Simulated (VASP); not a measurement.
Wanted: the native input for a VASP 6.6.1 run.

| Property | Result |
| --- | --- |
| Task | single point |
| Functional | PBE |
| Dispersion | D3(BJ) |
| Potentials or basis | VASP PAW PBE potentials, release 64 (Zr_sv, Se, S) |
| Cutoff | 520 eV |
| k mesh | 6 × 6 × 4 |
| Occupations | gaussian, width 0.1 eV |
| Spin | no spin polarisation |
| Dipole correction | no |
| Further INCAR settings | ALGO = Normal; EDIFF = 1e-07; NBANDS = 19 |

The structure of ZrSeS lies in POSCAR:

```
ZrSeS
1.0
    3.7500238400      0.0000000000      0.0000000000
   -1.8750119200      3.2476158100      0.0000000000
    0.0000000000      0.0000000000      6.2348208400
Zr Se S
1 1 1
Direct
    0.6666666900      0.3333333400      0.0125095500
    0.3333333400      0.6666666900      0.7533784500
    0.0000000000      0.0000000000      0.2341120200
```

The cell comes from a database or a generator and needn't be the stable form of this composition.

The input as run:

INCAR

```
SYSTEM = ZrSeS
PREC = Accurate
ENCUT = 520
EDIFF = 1E-7
ISMEAR = 0
SIGMA = 0.1
LREAL = .FALSE.
LASPH = .TRUE.
NELM = 100
ALGO = Normal
ISIF = 2
LWAVE = .FALSE.
LCHARG = .FALSE.
GGA = PE
IVDW = 12
NBANDS = 19
```

KPOINTS

```
regular mesh
0
G
  6 6 4
  0 0 0
```

Potentials or basis: VASP PAW PBE potentials, release 64 (Zr_sv, Se, S).

Run with:

```console
$ cat potpaw_PBE.64/Zr_sv/POTCAR potpaw_PBE.64/Se/POTCAR potpaw_PBE.64/S/POTCAR > POTCAR
$ mpirun -np 1 vasp_std > vasp.out
```

It gave:

- Pressure: -1.7 GPa
- Largest force: 0.147 eV/Å
- Band gap on the k mesh: 0.68 eV, indirect (least direct gap 1.26 eV)
- Dispersion energy per atom: -0.347 eV

Run time: 38 s on 1 thread of Intel(R) Xeon(R) Platinum 8488C (Sapphire Rapids), with other jobs on the host, peak memory 0.21 GiB.
